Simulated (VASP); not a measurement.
# SnO₂: convergence, phonons on a machine-learned force field

SnO₂, P4_2/mnm (no. 136), 6 atoms in the cell. PBE, phonons by finite differences on a machine-learned force field; PAW potentials Sn, O (PBE set). VASP 6.6.1.

Wanted: phonon sorted within 3 cm⁻¹.

Atoms in the training cell: 24; Target temperature (K): 700.

The series start from Phonon supercell: 2 × 2 × 3; POTIM: 0.015; NFREE: 2. Each series keeps the choices made before it, and each single choice may use up half of a tolerance. Times cover all steps of a run.

## Phonon supercell

| Phonon supercell | Phonon sorted, largest deviation (cm⁻¹) | Time (s) |
|---|---|---|
| 1 × 1 × 2 | 113.2 | 2.7 |
| 2 × 2 × 3 | 30.4 | 3.0 |
| 3 × 3 × 4 | 8.2 | 4.4 |
| 3 × 3 × 5 | 4.9 | 5.9 |
| 4 × 4 × 6 (reference) | 0.0 | 40 |

Chosen: 4 × 4 × 6; the next looser run is off by more than half of the tolerance, so convergence isn't shown beyond this value.

## POTIM

| POTIM | Phonon sorted, largest deviation (cm⁻¹) |
|---|---|
| 0.015 | 0.0 |
| 0.005 | 1.0 |
| 0.03 | 3.9 |
| 0.06 | 23.8 |
| 0.1 | 57.4 |

Chosen: 0.015.

## NFREE

| NFREE | Phonon sorted, largest deviation (cm⁻¹) | Time (s) |
|---|---|---|
| 1 | 2.9 | 43 |
| 2 | 1.2 | 40 |
| 4 (reference) | 0.0 | 42 |

Chosen: 2, the loosest value from which every tighter one stays within half of the tolerance.

## All choices together

| Input | Phonon sorted, largest deviation (cm⁻¹) | Time (s) |
|---|---|---|
| primitive cell doubled, single displacements (naive) | 32.6 | 2.9 |
| chosen settings | 1.2 | 40 |
| reference settings throughout | 0.0 | 42 |

The chosen settings stay within the tolerance of the reference run, but the reference itself isn't shown to be converged in: Phonon supercell.

## The input

INCAR.step1:
```
SYSTEM = SnO2
  ML_LMLFF = .TRUE.
  ML_MODE = run
  LWAVE = .FALSE.
  LCHARG = .FALSE.
  IBRION = 2
  ISIF = 3
  NSW = 300
  EDIFFG = -1E-4
```

INCAR.step2:
```
SYSTEM = SnO2
  ML_LMLFF = .TRUE.
  ML_MODE = run
  LWAVE = .FALSE.
  LCHARG = .FALSE.
  IBRION = 6
  NFREE = 2
  POTIM = 0.015
  NSW = 1
  ISIF = 2
  LPHON_DISPERSION = .TRUE.
  PHON_NWRITE = -3
```

KPOINTS:
```
k-points
0
Gamma
  1 1 1
```

QPOINTS:
```
path GXMGZRAZ,XR,MA
10
line-mode
reciprocal
 0.0000000000  0.0000000000  0.0000000000  G
 0.0000000000  0.5000000000  0.0000000000  X

 0.0000000000  0.5000000000  0.0000000000  X
 0.5000000000  0.5000000000  0.0000000000  M

 0.5000000000  0.5000000000  0.0000000000  M
 0.0000000000  0.0000000000  0.0000000000  G

 0.0000000000  0.0000000000  0.0000000000  G
 0.0000000000  0.0000000000  0.5000000000  Z

 0.0000000000  0.0000000000  0.5000000000  Z
 0.0000000000  0.5000000000  0.5000000000  R

 0.0000000000  0.5000000000  0.5000000000  R
 0.5000000000  0.5000000000  0.5000000000  A

 0.5000000000  0.5000000000  0.5000000000  A
 0.0000000000  0.0000000000  0.5000000000  Z

 0.0000000000  0.5000000000  0.0000000000  X
 0.0000000000  0.5000000000  0.5000000000  R

 0.5000000000  0.5000000000  0.0000000000  M
 0.5000000000  0.5000000000  0.5000000000  A
```

POSCAR.step1:
```
SnO2
1.0
    4.7380000000      0.0000000000      0.0000000000
    0.0000000000      4.7380000000      0.0000000000
    0.0000000000      0.0000000000      3.1865000000
Sn O
2 4
Direct
    0.5000000000      0.5000000000      0.5000000000
    0.0000000000      0.0000000000      0.0000000000
    0.8071000000      0.1929000000      0.5000000000
    0.6929000000      0.6929000000      0.0000000000
    0.1929000000      0.8071000000      0.5000000000
    0.3071000000      0.3071000000      0.0000000000
```

POSCAR.step2:
```
SnO2
1.0
   18.9520000000      0.0000000000      0.0000000000
    0.0000000000     18.9520000000      0.0000000000
    0.0000000000      0.0000000000     19.1190000000
Sn O
192 384
Direct
    0.1250000000      0.1250000000      0.0833333333
    0.1250000000      0.1250000000      0.2500000000
    0.1250000000      0.1250000000      0.4166666667
    0.1250000000      0.1250000000      0.5833333333
    0.1250000000      0.1250000000      0.7500000000
    0.1250000000      0.1250000000      0.9166666667
    0.1250000000      0.3750000000      0.0833333333
    0.1250000000      0.3750000000      0.2500000000
    0.1250000000      0.3750000000      0.4166666667
    0.1250000000      0.3750000000      0.5833333333
    0.1250000000      0.3750000000      0.7500000000
    0.1250000000      0.3750000000      0.9166666667
    0.1250000000      0.6250000000      0.0833333333
    0.1250000000      0.6250000000      0.2500000000
    0.1250000000      0.6250000000      0.4166666667
    0.1250000000      0.6250000000      0.5833333333
    0.1250000000      0.6250000000      0.7500000000
    0.1250000000      0.6250000000      0.9166666667
    0.1250000000      0.8750000000      0.0833333333
    0.1250000000      0.8750000000      0.2500000000
    0.1250000000      0.8750000000      0.4166666667
    0.1250000000      0.8750000000      0.5833333333
    0.1250000000      0.8750000000      0.7500000000
    0.1250000000      0.8750000000      0.9166666667
    0.3750000000      0.1250000000      0.0833333333
    0.3750000000      0.1250000000      0.2500000000
    0.3750000000      0.1250000000      0.4166666667
    0.3750000000      0.1250000000      0.5833333333
    0.3750000000      0.1250000000      0.7500000000
    0.3750000000      0.1250000000      0.9166666667
    0.3750000000      0.3750000000      0.0833333333
    0.3750000000      0.3750000000      0.2500000000
    0.3750000000      0.3750000000      0.4166666667
    0.3750000000      0.3750000000      0.5833333333
    0.3750000000      0.3750000000      0.7500000000
    0.3750000000      0.3750000000      0.9166666667
    0.3750000000      0.6250000000      0.0833333333
    0.3750000000      0.6250000000      0.2500000000
    0.3750000000      0.6250000000      0.4166666667
    0.3750000000      0.6250000000      0.5833333333
    0.3750000000      0.6250000000      0.7500000000
    0.3750000000      0.6250000000      0.9166666667
    0.3750000000      0.8750000000      0.0833333333
    0.3750000000      0.8750000000      0.2500000000
    0.3750000000      0.8750000000      0.4166666667
    0.3750000000      0.8750000000      0.5833333333
    0.3750000000      0.8750000000      0.7500000000
    0.3750000000      0.8750000000      0.9166666667
    0.6250000000      0.1250000000      0.0833333333
    0.6250000000      0.1250000000      0.2500000000
    0.6250000000      0.1250000000      0.4166666667
    0.6250000000      0.1250000000      0.5833333333
    0.6250000000      0.1250000000      0.7500000000
    0.6250000000      0.1250000000      0.9166666667
    0.6250000000      0.3750000000      0.0833333333
    0.6250000000      0.3750000000      0.2500000000
    0.6250000000      0.3750000000      0.4166666667
    0.6250000000      0.3750000000      0.5833333333
    0.6250000000      0.3750000000      0.7500000000
    0.6250000000      0.3750000000      0.9166666667
    0.6250000000      0.6250000000      0.0833333333
    0.6250000000      0.6250000000      0.2500000000
    0.6250000000      0.6250000000      0.4166666667
    0.6250000000      0.6250000000      0.5833333333
    0.6250000000      0.6250000000      0.7500000000
    0.6250000000      0.6250000000      0.9166666667
    0.6250000000      0.8750000000      0.0833333333
    0.6250000000      0.8750000000      0.2500000000
    0.6250000000      0.8750000000      0.4166666667
[... 455 lines left out ...]
    0.3267750000      0.8267750000      0.3333333333
    0.3267750000      0.8267750000      0.5000000000
    0.3267750000      0.8267750000      0.6666666667
    0.3267750000      0.8267750000      0.8333333333
    0.5767750000      0.0767750000      0.0000000000
    0.5767750000      0.0767750000      0.1666666667
    0.5767750000      0.0767750000      0.3333333333
    0.5767750000      0.0767750000      0.5000000000
    0.5767750000      0.0767750000      0.6666666667
    0.5767750000      0.0767750000      0.8333333333
    0.5767750000      0.3267750000      0.0000000000
    0.5767750000      0.3267750000      0.1666666667
    0.5767750000      0.3267750000      0.3333333333
    0.5767750000      0.3267750000      0.5000000000
    0.5767750000      0.3267750000      0.6666666667
    0.5767750000      0.3267750000      0.8333333333
    0.5767750000      0.5767750000      0.0000000000
    0.5767750000      0.5767750000      0.1666666667
    0.5767750000      0.5767750000      0.3333333333
    0.5767750000      0.5767750000      0.5000000000
    0.5767750000      0.5767750000      0.6666666667
    0.5767750000      0.5767750000      0.8333333333
    0.5767750000      0.8267750000      0.0000000000
    0.5767750000      0.8267750000      0.1666666667
    0.5767750000      0.8267750000      0.3333333333
    0.5767750000      0.8267750000      0.5000000000
    0.5767750000      0.8267750000      0.6666666667
    0.5767750000      0.8267750000      0.8333333333
    0.8267750000      0.0767750000      0.0000000000
    0.8267750000      0.0767750000      0.1666666667
    0.8267750000      0.0767750000      0.3333333333
    0.8267750000      0.0767750000      0.5000000000
    0.8267750000      0.0767750000      0.6666666667
    0.8267750000      0.0767750000      0.8333333333
    0.8267750000      0.3267750000      0.0000000000
    0.8267750000      0.3267750000      0.1666666667
    0.8267750000      0.3267750000      0.3333333333
    0.8267750000      0.3267750000      0.5000000000
    0.8267750000      0.3267750000      0.6666666667
    0.8267750000      0.3267750000      0.8333333333
    0.8267750000      0.5767750000      0.0000000000
    0.8267750000      0.5767750000      0.1666666667
    0.8267750000      0.5767750000      0.3333333333
    0.8267750000      0.5767750000      0.5000000000
    0.8267750000      0.5767750000      0.6666666667
    0.8267750000      0.5767750000      0.8333333333
    0.8267750000      0.8267750000      0.0000000000
    0.8267750000      0.8267750000      0.1666666667
    0.8267750000      0.8267750000      0.3333333333
    0.8267750000      0.8267750000      0.5000000000
    0.8267750000      0.8267750000      0.6666666667
    0.8267750000      0.8267750000      0.8333333333
```

Commands (each step's output is kept before the next begins):
```
cat potpaw_PBE.64/Sn/POTCAR potpaw_PBE.64/O/POTCAR > POTCAR
cp ../ML_FF.fit ML_FF
cp INCAR.step1 INCAR
cp POSCAR.step1 POSCAR
mpirun -np 1 vasp_gam > vasp.out
cp INCAR.step2 INCAR
cp POSCAR.step2 POSCAR
mpirun -np 8 vasp_gam > vasp.out
```

Limits: The field has no long-range dipole term, so there is no LO-TO splitting; the phonons are those of the given lattice: the second step repeats it, not the cell that the first step relaxed.

The chosen input took VASP 6.6.1 40 s on 8 cores (Intel Xeon 6975P-C (Granite Rapids)), a shared host.

## An input that fails: no force field in the folder

What the run shows: ERROR: ML_FF is missing, exiting.
